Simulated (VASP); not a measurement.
# Rb6Zn6F17 (a cell with a defect) in VASP: a series of runs

The runs below take Rb6Zn6F17 (a cell with a defect) through single point, with LDA.

Everything below comes from runs of VASP 6.6.1. Logs are shortened: lines on timing, memory, paths and dates and some standing lists are left out, and cuts for length are marked.

## (1) The structure

The cell holds a defect, 29 atoms: a = 6.006 Å, b = 6.006 Å, c = 14.702 Å, α = 90.00°, β = 90.00°, γ = 120.00°.

## (2) Single point, LDA

Contents of INCAR:

```
PREC = Accurate
ENCUT = 520
EDIFF = 1E-7
ISMEAR = -1
SIGMA = 0.05
LREAL = Auto
LASPH = T
NELM = 100
ALGO = Fast
ISIF = 2
LWAVE = F
LCHARG = F
NELECT = 244.0
NBANDS = 142
```

Contents of KPOINTS:

```
Automatic mesh
0
Gamma
  2 2 1
```

Contents of POSCAR:

```
Rb6Zn6F17
1.0
    6.0057560000      0.0000000000      0.0000000000
   -3.0028780000      5.2011370000      0.0000000000
    0.0000000000      0.0000000000     14.7023850000
Rb Zn F
6 6 17
Direct
    0.7726697440      0.3031644812      0.9199527832
    0.2733320911      0.6510307266      0.4366638474
    0.4000364498      0.5980999924      0.0938827272
    0.8227197879      0.2754205475      0.6238035530
    0.0160808074     -0.0188228074      0.3020394310
    0.0571149627      0.0256482381      0.7796150080
    0.6312931619      0.2511566221      0.1824873992
    0.4789456044      0.6229791678      0.6434738309
    0.3709183531      0.5793925444      0.8817140892
    0.5643094715      0.2636154364      0.3916983537
    0.0043129725     -0.0801555506      0.0472032259
    0.0725567747     -0.1191662515      0.5610586310
    0.2327504543      0.2527716536      0.9372833047
    0.7091324085      0.7353199887      0.9335084070
    0.1691287498      0.7978832321      0.9654896127
    0.6994857366      0.0996512878      0.4789427022
    0.3593827844      0.1055538433      0.0964061273
    0.9017461029      0.6135004711      0.4030366502
    0.2558874851      0.0959405607      0.4288351856
    0.2711326348      0.1984950598      0.6114586171
    0.2693477970      0.7488939438      0.5915298776
    0.9482351496      0.1798837447      0.0973175441
    0.8778919119      0.6355917946      0.1445343732
    0.7106127202      0.5977154611      0.5459318335
    0.2321773078      0.5695869961      0.7639916925
    0.3052172170     -0.1979567160      0.2651134493
    0.5503137074      0.4153514895      0.7713850508
    0.6522038990      0.8916704174      0.7353092713
    0.7003079855      0.1324325816      0.2964416998
```

Potentials or basis: VASP PAW LDA potentials, release 64 (Rb_sv, Zn, F).

The run is started by

```sh
$ cat potpaw_LDA.64/Rb_sv/POTCAR potpaw_LDA.64/Zn/POTCAR potpaw_LDA.64/F/POTCAR > POTCAR
$ mpirun -np 1 vasp_std > vasp.out
```

OUTCAR:

```text
PREC = Accurate
   ENCUT = 520
   EDIFF = 1E-7
   ISMEAR = -1
   LREAL = Auto
   LASPH = T
   NELM = 100
   ISIF = 2
   NELECT = 244.0

 ion  position               nearest neighbor table
   1  0.773  0.303  0.920-  15 2.81  27 2.81  14 2.81  13 2.94  22 3.04  13 3.11   9 3.16  14 3.24
                            25 3.32  17 3.37  15 3.43  28 3.49   6 3.58   9 3.59  11 3.73  11 3.74
   2  0.273  0.651  0.437-  18 2.18  21 2.35  26 2.65  16 2.70  19 2.73  12 2.89  24 3.23  10 3.26
                            19 3.28   8 3.32  29 3.43  16 3.44  10 3.60  24 3.61   5 3.65   4 3.73
   3  0.400  0.598  0.094-  22 2.62  17 2.84  14 2.86  23 2.86  13 2.92  15 2.93  26 2.98   9 3.12
                            17 3.18  11 3.22   7 3.30  23 3.34  22 3.40  11 3.61   7 3.68  11 3.80
   4  0.823  0.275  0.624-  16 2.33  28 2.59  24 2.61  21 2.81  20 2.96  25 3.01  27 3.08  20 3.11
                            21 3.28  12 3.30   6 3.40   8 3.41   8 3.43  12 3.50   8 3.61   2 3.73
   5  0.016  0.981  0.302-  19 2.24  18 2.46  29 2.48  26 2.52  23 2.94  10 3.14  22 3.34  16 3.50
                            17 3.52   2 3.65   7 3.66  29 3.74  11 3.76   7 3.85  12 3.90  10 4.00
   6  0.057  0.026  0.780-  28 2.24  13 2.63  27 2.71  20 2.74  25 2.90  14 2.98   9 3.26  15 3.27
                            12 3.34  25 3.40  27 3.40   4 3.40   1 3.58   8 3.68  21 3.76   8 3.77
   7  0.631  0.251  0.182-  17 1.90  29 1.94  23 2.10   3 3.30   5 3.66   3 3.68   5 3.85   1 3.93
                             5 4.19   3 4.21
   8  0.479  0.623  0.643-  21 1.92  28 1.96  24 2.06  25 2.23  20 2.26  27 2.41   2 3.32   4 3.41
                             4 3.43   4 3.61   6 3.68   6 3.77
   9  0.371  0.579  0.882-  13 1.89  25 1.91  14 1.92  27 2.41   3 3.12   1 3.16   6 3.26   1 3.59
                             1 3.81   6 3.92   6 4.25
  10  0.564  0.264  0.392-  19 1.70  29 1.97  16 2.02  18 2.07   5 3.14   2 3.26   2 3.60   4 3.73
                             2 3.75   5 4.00   5 4.07
  11  0.004  0.920  0.047-  22 1.90  15 1.92  17 1.98  23 2.06  14 2.28  13 2.40   3 3.22   3 3.61
                             1 3.73   1 3.74   5 3.76   3 3.80   6 3.97   1 4.41
  12  0.073  0.881  0.561-  21 1.78  20 1.83  24 1.99  19 2.29   2 2.89   4 3.30   6 3.34   4 3.50
                             5 3.90   4 4.01
  13  0.233  0.253  0.937-   9 1.89  11 2.40   6 2.63   3 2.92   1 2.94   1 3.11
  14  0.709  0.735  0.934-   9 1.92  11 2.28   1 2.81   3 2.86   6 2.98   1 3.24
  15  0.169  0.798  0.965-  11 1.92   1 2.81   3 2.93   6 3.27   1 3.43
  16  0.699  0.100  0.479-  10 2.02   4 2.33   2 2.70   2 3.44   5 3.50
  17  0.359  0.106  0.096-   7 1.90  11 1.98   3 2.84   3 3.18   1 3.37   5 3.52
  18  0.902  0.614  0.403-  10 2.07   2 2.18   5 2.46   4 3.73
  19  0.256  0.096  0.429-  10 1.70   5 2.24  12 2.29   2 2.73   2 3.28
  20  0.271  0.198  0.611-  12 1.83   8 2.26   6 2.74   4 2.96   4 3.11   2 3.74
  21  0.269  0.749  0.592-  12 1.78   8 1.92   2 2.35   4 2.81   4 3.28   6 3.76
  22  0.948  0.180  0.097-  11 1.90   3 2.62   1 3.04   5 3.34   3 3.40
  23  0.878  0.636  0.145-  11 2.06   7 2.10   3 2.86   5 2.94   3 3.34   1 3.75
  24  0.711  0.598  0.546-  12 1.99   8 2.06   4 2.61   2 3.23   2 3.61
  25  0.232  0.570  0.764-   9 1.91   8 2.23   6 2.90   4 3.01   1 3.32   6 3.40
  26  0.305  0.802  0.265-   5 2.52   2 2.65   3 2.98
  27  0.550  0.415  0.771-   8 2.41   9 2.41   6 2.71   1 2.81   4 3.08   6 3.40
  28  0.652  0.892  0.735-   8 1.96   6 2.24   4 2.59   1 3.49
  29  0.700  0.132  0.296-   7 1.94  10 1.97   5 2.48   2 3.43   5 3.74

  LATTYP: Found a hexagonal cell.
 ALAT       =     6.0057560000
 C/A-ratio  =     2.4480490050

  Lattice vectors:

 A1 = (   6.0057560000,   0.0000000000,   0.0000000000)
 A2 = (  -3.0028780000,   5.2011370000,   0.0000000000)
 A3 = (   0.0000000000,   0.0000000000,  14.7023850000)

Analysis of symmetry for initial positions (statically):
=====================================================================
 Subroutine PRICEL returns:
 Original cell was already a primitive cell.

 Routine SETGRP: Setting up the symmetry group for a
 hexagonal supercell.

 Subroutine GETGRP returns: Found  1 space group operations
 (whereof  1 operations were pure point group operations)
 out of a pool of 24 trial point group operations.

The static configuration has the point symmetry C_1 .

Analysis of symmetry for dynamics (positions and initial velocities):
=====================================================================
 Subroutine PRICEL returns:
 Original cell was already a primitive cell.

 Routine SETGRP: Setting up the symmetry group for a
 hexagonal supercell.

 Subroutine GETGRP returns: Found  1 space group operations
 (whereof  1 operations were pure point group operations)
 out of a pool of 24 trial point group operations.

The dynamic configuration has the point symmetry C_1 .

[... 91 lines left out ...]
  Cartesian coordinates                     Fractional coordinates (reciprocal lattice)
     0.083253466  0.048066413  0.000000000     0.500000000  0.000000000  0.000000000
     0.000000000  0.096132826  0.000000000     0.000000000  0.500000000  0.000000000
     0.000000000  0.000000000  0.068016176     0.000000000  0.000000000  1.000000000

  Length of vectors
     0.096132823  0.096132826  0.068016176

  Shift w.r.t. Gamma in fractional coordinates (k-lattice)
     0.000000000  0.000000000  0.000000000

 Subroutine IBZKPT returns following result:
 ===========================================

 Found      4 irreducible k-points:

 Following reciprocal coordinates:
            Coordinates               Weight
  0.000000  0.000000  0.000000      1.000000
  0.500000  0.000000  0.000000      1.000000
  0.000000  0.500000  0.000000      1.000000
  0.500000  0.500000  0.000000      1.000000
   k-points           NKPTS =      4   k-points in BZ     NKDIM =      4   number of bands    NBANDS=    142
   number of dos      NEDOS =    301   number of ions     NIONS =     29
   total plane-waves  NPLWV = 258048
   dimension x,y,z NGX =    48 NGY =   48 NGZ =  112
   dimension x,y,z NGXF=    96 NGYF=   96 NGZF=  224
   ions per type =               6   6  17
   NGX,Y,Z   is equivalent  to a cutoff of  13.29, 13.29, 12.66 a.u.
   NGXF,Y,Z  is equivalent  to a cutoff of  26.57, 26.57, 25.33 a.u.
 SYSTEM =  unknown system
   PREC   = accura    normal or accurate (medium, high low for compatibility)
   ISTART =      0    job   : 0-new  1-cont  2-samecut
   ICHARG =      2    charge: 1-file 2-atom 10-const
   ISPIN  =      1    spin polarized calculation?
   LNONCOLLINEAR =      F non collinear calculations
   LSORBIT =      F    spin-orbit coupling
   LASPH  =      T    aspherical Exc in radial PAW
   ENCUT  =  520.0 eV  38.22 Ry    6.18 a.u.  11.17 11.17 27.34*2*pi/ulx,y,z
   NELM   =    100;   NELMIN=  2; NELMDL= -5     # of ELM steps
   EDIFF  = 0.1E-06   stopping-criterion for ELM
   LREAL  =      T    real-space projection
   EDIFFG = 0.1E-05   stopping-criterion for IOM
   NSW    =      0    number of steps for IOM
   IBRION =     -1    ionic relax: 0-MD 1-quasi-New 2-CG
   NFREE  =      0    steps in history (QN), initial steepest desc. (CG)
   ISIF   =      2    stress and relaxation
   ISYM   =      2    0-nonsym 1-usesym 2-fastsym
   POTIM  = 0.5000    time-step for ionic-motion
   TEBEG  =    0.0;   TEEND  =   0.0 temperature during run
   PSTRESS=    0.0 pullay stress
   NELECT =     244.0000    total number of electrons
   NUPDOWN=      -1.0000    fix difference up-down
   EMIN   =  10.00;   EMAX   =-10.00  energy-range for DOS
   EFERMI =   0.00;   METHOD = LEGACY
   ISMEAR =    -1;   SIGMA  =   0.05  broadening in eV -4-tet -1-fermi 0-gaus
   EFERMI_NEDOS =   21; number of points for ismear=-14 and -15
   IALGO  =     68    algorithm
   IMIX   =      4    mixing-type and parameters
     AMIX     =   0.40;   BMIX     =  1.00
     AMIX_MAG =   1.60;   BMIX_MAG =  1.00
  volume/ion in A,a.u.               =      15.84       106.87
  Fermi-wavevector in a.u.,A,eV,Ry     =   1.325929  2.505642 23.920226  1.758087
  Thomas-Fermi vector in A             =   2.455353
   LORBIT       =      0    0 simple, 1 ext, 2 COOP (PROOUT), +10 PAW based schemes
   GGA     = CA    functional components
   LHFCALC =     F    Hartree Fock is set to
   AEXX    =    0.0000 exact exchange contribution
   IVDW    =     0    specifies the selected vdW correction
   LEPSILON=     F    determine dielectric tensor
   LRPA    =     F    only Hartree local field effects (RPA)
 non-spin polarized calculation
 RMM-DIIS sequential band-by-band and
  energy-cutoff  :      520.00
  volume of cell :      459.25
 maximum number of plane-waves:     12403
 NGX is ok and might be reduce to    48
   NGX = 23   NGY = 23   NGZ = 55

 number of electron     244.0000001 magnetization

 Free energy of the ion-electron system (eV)
  ---------------------------------------------------
  ext. energy  EPLUGINS =         0.00000000
  ---------------------------------------------------
  free energy    TOTEN  =      -120.27970773 eV

  energy without entropy =     -120.27970676  energy(sigma->0) =     -120.27970724

 E-fermi :  -0.0765     XC(G=0):  -9.8419

 val. band max:       -0.7800728700   @ k =   0.0000   0.0000   0.0000
 cond. band min:       0.6014413124   @ k =   0.0000   0.0000   0.0000
 fundamental gap:      1.3815141825
 Fermi energy:        -0.0764960736

 k-point     1 :       0.0000    0.0000    0.0000
  band No.  band energies     occupation
      1     -25.2327      2.00000
      2     -25.1169      2.00000
      3     -24.9768      2.00000
      4     -24.8675      2.00000
      5     -24.7464      2.00000
      6     -24.3348      2.00000
[... 537 lines left out ...]
    133       6.3999      0.00000
    134       6.4534      0.00000
 [bands above 134 left out]

------------------------ aborting loop because EDIFF is reached ----------------------------------------

  FORCE on cell =-STRESS in cart. coord.  units (eV):
  Direction    XX          YY          ZZ          XY          YZ          ZX
  --------------------------------------------------------------------------------------
  -------------------------------------------------------------------------------------
  Total        7.4312770     -9.5953409     -6.7528168      3.3216321      2.3833601      4.9939741
  in kB       25.9250896    -33.4747407    -23.5581826     11.5879960      8.3146979     17.4222043
  external PRESSURE =     -10.3692779 kB  Pullay stress =       0.0000000 kB

 VOLUME and BASIS-vectors are now :
 -----------------------------------------------------------------------------
  energy-cutoff  :      520.00
  volume of cell :      459.25
      direct lattice vectors                 reciprocal lattice vectors
     6.005756000  0.000000000  0.000000000     0.166506931  0.096132826  0.000000000
    -3.002878000  5.201137000  0.000000000     0.000000000  0.192265653  0.000000000
     0.000000000  0.000000000 14.702385000     0.000000000  0.000000000  0.068016176

 POSITION                                       TOTAL-FORCE (eV/Angst)
 -----------------------------------------------------------------------------------
      3.73010      1.57680     13.52550        -0.608580     -0.118630     -0.130949
     -0.31340      3.38610      6.42000         3.297523     -0.827674     -1.803376
      0.60650      3.11080      1.38030        -0.711176      0.358876      0.442670
      4.11400      1.43250      9.17140        -0.329482      0.360012      1.468385
     -2.84978      5.10324      4.44070        -1.271995     -0.619077     -2.523410
      0.26600      0.13340     11.46220         2.376267     -0.024182      1.058753
[... 21 lines left out ...]
      1.23940      4.63770     10.81080        -1.176171     -0.262055     -1.585017
      3.80820      0.68880      4.35840        -0.732264      2.252658     -0.714248
 -----------------------------------------------------------------------------------
    total drift:                               -0.000155      0.005427      0.005177

  FREE ENERGIE OF THE ION-ELECTRON SYSTEM (eV)
  ---------------------------------------------------
  free  energy   TOTEN  =      -120.2797077306 eV

  energy  without entropy=     -120.2797067561  energy(sigma->0) =     -120.27970724
```

It took 10 min on 1 thread of Intel Xeon 6975P-C (Granite Rapids), shared host; peak memory 0.5 GiB.

Results:

| Quantity | Value |
| --- | --- |
| Free energy | -120.2797 eV |
| Largest force | 5.448 eV/Å |
| Band gap on the k mesh | 1.38 eV, direct |

Forces on the atoms (eV/Å):
```
Rb  -0.609 -0.119 -0.131
Rb   3.298 -0.828 -1.803
Rb  -0.711  0.359  0.443
Rb  -0.329  0.360  1.468
Rb  -1.272 -0.619 -2.523
Rb   2.376 -0.024  1.059
Zn   1.272 -0.467 -0.333
Zn   0.870 -0.839  2.471
Zn   0.936  0.173 -1.610
Zn   5.027  2.092  0.180
Zn   0.567 -0.018 -0.811
Zn  -2.312  0.428 -1.491
F   -0.589  0.485  0.336
F   -0.554  0.468  0.673
F    0.764 -0.960 -0.352
F   -0.237 -0.193 -1.223
F    1.008  0.955  1.047
F   -3.135 -1.823 -0.644
F   -1.802 -0.672  3.010
F   -0.627  0.808  0.083
F    1.118 -0.618  1.410
F   -0.970 -0.594  0.293
F   -0.794 -1.082 -0.089
F   -0.409  1.449  1.368
F   -1.087 -0.658  0.465
F   -0.035 -0.386 -0.575
F    0.145  0.331 -0.421
F   -1.176 -0.262 -1.585
F   -0.732  2.253 -0.714
```

Levels at points of the mesh, in eV from the valence-band top:
| k point | band 119 | band 120 | band 121 | band 122 | band 123 | band 124 | band 125 | band 126 |
| --- | --- | --- | --- | --- | --- | --- | --- | --- |
| (0.00, 0.00, 0.00) | -0.66 | -0.62 | -0.59 | 0.00 | 1.38 | 2.19 | 2.93 | 3.99 |
| (0.50, 0.00, 0.00) | -0.64 | -0.60 | -0.54 | -0.15 | 2.43 | 3.15 | 3.71 | 4.04 |
| (0.00, 0.50, 0.00) | -0.72 | -0.67 | -0.58 | -0.06 | 2.43 | 3.06 | 3.87 | 4.04 |
| (0.50, 0.50, 0.00) | -0.69 | -0.59 | -0.54 | -0.05 | 2.21 | 3.00 | 4.02 | 4.07 |

Caveat: the k mesh is coarse (spacing up to 0.60 Å⁻¹), so the values aren't converged; the cell carries a net charge on a neutralising background, which shifts energy and pressure; the cell is charged against a uniform background, so pressure and absolute levels hang on convention.

## (3) Single point, LDA

Contents of INCAR:

```
SYSTEM = Rb6Zn6F17
PREC = Accurate ; ENCUT = 520
EDIFF = 1E-6 ; ISMEAR = -1
SIGMA = 0.05 ; LREAL = Auto
LASPH = .True. ; NELM = 100
ALGO = Fast ; ISIF = 2
LWAVE = .False. ; LCHARG = .False.
NBANDS = 142 ; NELECT = 244.0
```

Contents of KPOINTS:

```
Automatic mesh
0
Gamma
  2 2 1
  0 0 0
```

Contents of POSCAR:

```
Rb6Zn6F17
1.0
    6.0057560000      0.0000000000      0.0000000000
   -3.0028780000      5.2011370000      0.0000000000
    0.0000000000      0.0000000000     14.7023850000
Rb Zn F
6 6 17
Direct
    0.6586375916      0.3173344598      0.9133008012
    0.3705642120      0.7144207122      0.4043833705
    0.3084991393      0.6998854289      0.1060644242
    0.6615895731      0.3303316179      0.5891629147
    0.0225602995      0.0187459011      0.2406412293
    0.0238659691      0.0270517773      0.7604548514
    0.6969844405      0.2835341580      0.1410247385
    0.3277143595      0.6990202335      0.6586210333
    0.3516974390      0.6566064305      0.8466993620
    0.6845362719      0.3168153425      0.3530719676
   -0.0502400087      0.0041529381     -0.0170108455
    0.0078403697      0.0046912819      0.5100396976
    0.1988907790      0.3795323984      0.9332499455
    0.6052266191      0.8590237096      0.9336172329
    0.1567833000      0.8595428269      0.9430442748
    0.8516122562      0.1429879659      0.4141096836
    0.3414132129      0.1169359700      0.1146072559
    0.8495697462      0.6218063473      0.4137696027
    0.3635860891      0.1617146405      0.4194489534
    0.1234771880      0.2946086596      0.5968147345
    0.1506062636      0.7895773559      0.5543998474
    0.9005683650      0.2326414397      0.0647105895
    0.7137960299      0.5695485429      0.0842856448
    0.6574119131      0.7865972383      0.5517812246
    0.0273512001      0.5466304771      0.7625225431
    0.5148828406      0.0896342473      0.2669498860
    0.4762210588      0.5063700495      0.7382339668
    0.4724015720      0.9146653895      0.7580402771
    0.9483951262      0.4184085134      0.2307108677
```

Potentials or basis: VASP PAW LDA potentials, release 64 (Rb_sv, Zn, F).

The run is started by

```sh
$ cat potpaw_LDA.64/Rb_sv/POTCAR potpaw_LDA.64/Zn/POTCAR potpaw_LDA.64/F/POTCAR > POTCAR
$ mpirun -np 1 vasp_std > vasp.out
```

Wall time 10 min (1 thread of Intel Xeon 6975P-C (Granite Rapids), shared host); peak memory 0.5 GiB.

Results (log left out):

* Free energy: -127.0786 eV
* Largest force: 2.639 eV/Å
* Band gap on the k mesh: 2.87 eV, indirect (least direct gap 2.92 eV)

Forces on the atoms (eV/Å):
```
Rb  -0.355  0.550 -0.126
Rb  -0.103 -0.557  0.074
Rb   0.575 -0.936 -0.443
Rb  -0.012  0.228 -0.135
Rb  -0.017 -0.342  0.657
Rb  -0.041 -0.068 -0.296
Zn  -2.295  0.034  1.281
Zn   0.079 -2.007 -1.711
Zn  -0.929 -1.405 -0.046
Zn   0.944  1.023  1.211
Zn   1.213  0.108  0.502
Zn  -0.020  0.244 -0.988
F    0.019 -0.704 -0.524
F    1.084  0.392  0.360
F   -0.984  0.248 -0.181
F    0.625 -0.103  0.278
F   -0.555  0.294 -0.665
F   -0.117  0.769 -0.181
F   -1.165 -0.170  0.882
F    0.116  0.193 -0.004
F    0.638  0.168  1.413
F    1.615 -1.375 -1.252
F   -0.151  1.706 -0.513
F   -0.596  0.042  1.085
F    0.562  0.009 -0.099
F   -0.333 -1.729 -1.701
F   -0.462  0.205  0.408
F    0.089  2.226 -0.193
F    0.575  0.956  0.908
```

Levels at points of the mesh, in eV from the valence-band top:
```
           k point  band 119  band 120  band 121  band 122  band 123  band 124  band 125  band 126
(0.00, 0.00, 0.00)     -0.86     -0.62     -0.49     -0.04      2.87      3.81      4.48      5.94
(0.50, 0.00, 0.00)     -1.00     -0.83     -0.53     -0.07      4.42      4.55      5.45      5.70
(0.00, 0.50, 0.00)     -0.94     -0.67     -0.62     -0.23      4.27      4.63      5.50      5.76
(0.50, 0.50, 0.00)     -1.02     -0.94     -0.49      0.00      4.32      4.66      5.34      5.82
```

Caveat: the k mesh is coarse (spacing up to 0.60 Å⁻¹), so the values aren't converged; the cell carries a net charge on a neutralising background, which shifts energy and pressure; the cell is charged against a uniform background, so pressure and absolute levels hang on convention. A hybrid or GW would open this gap; LDA tends to underestimate it.
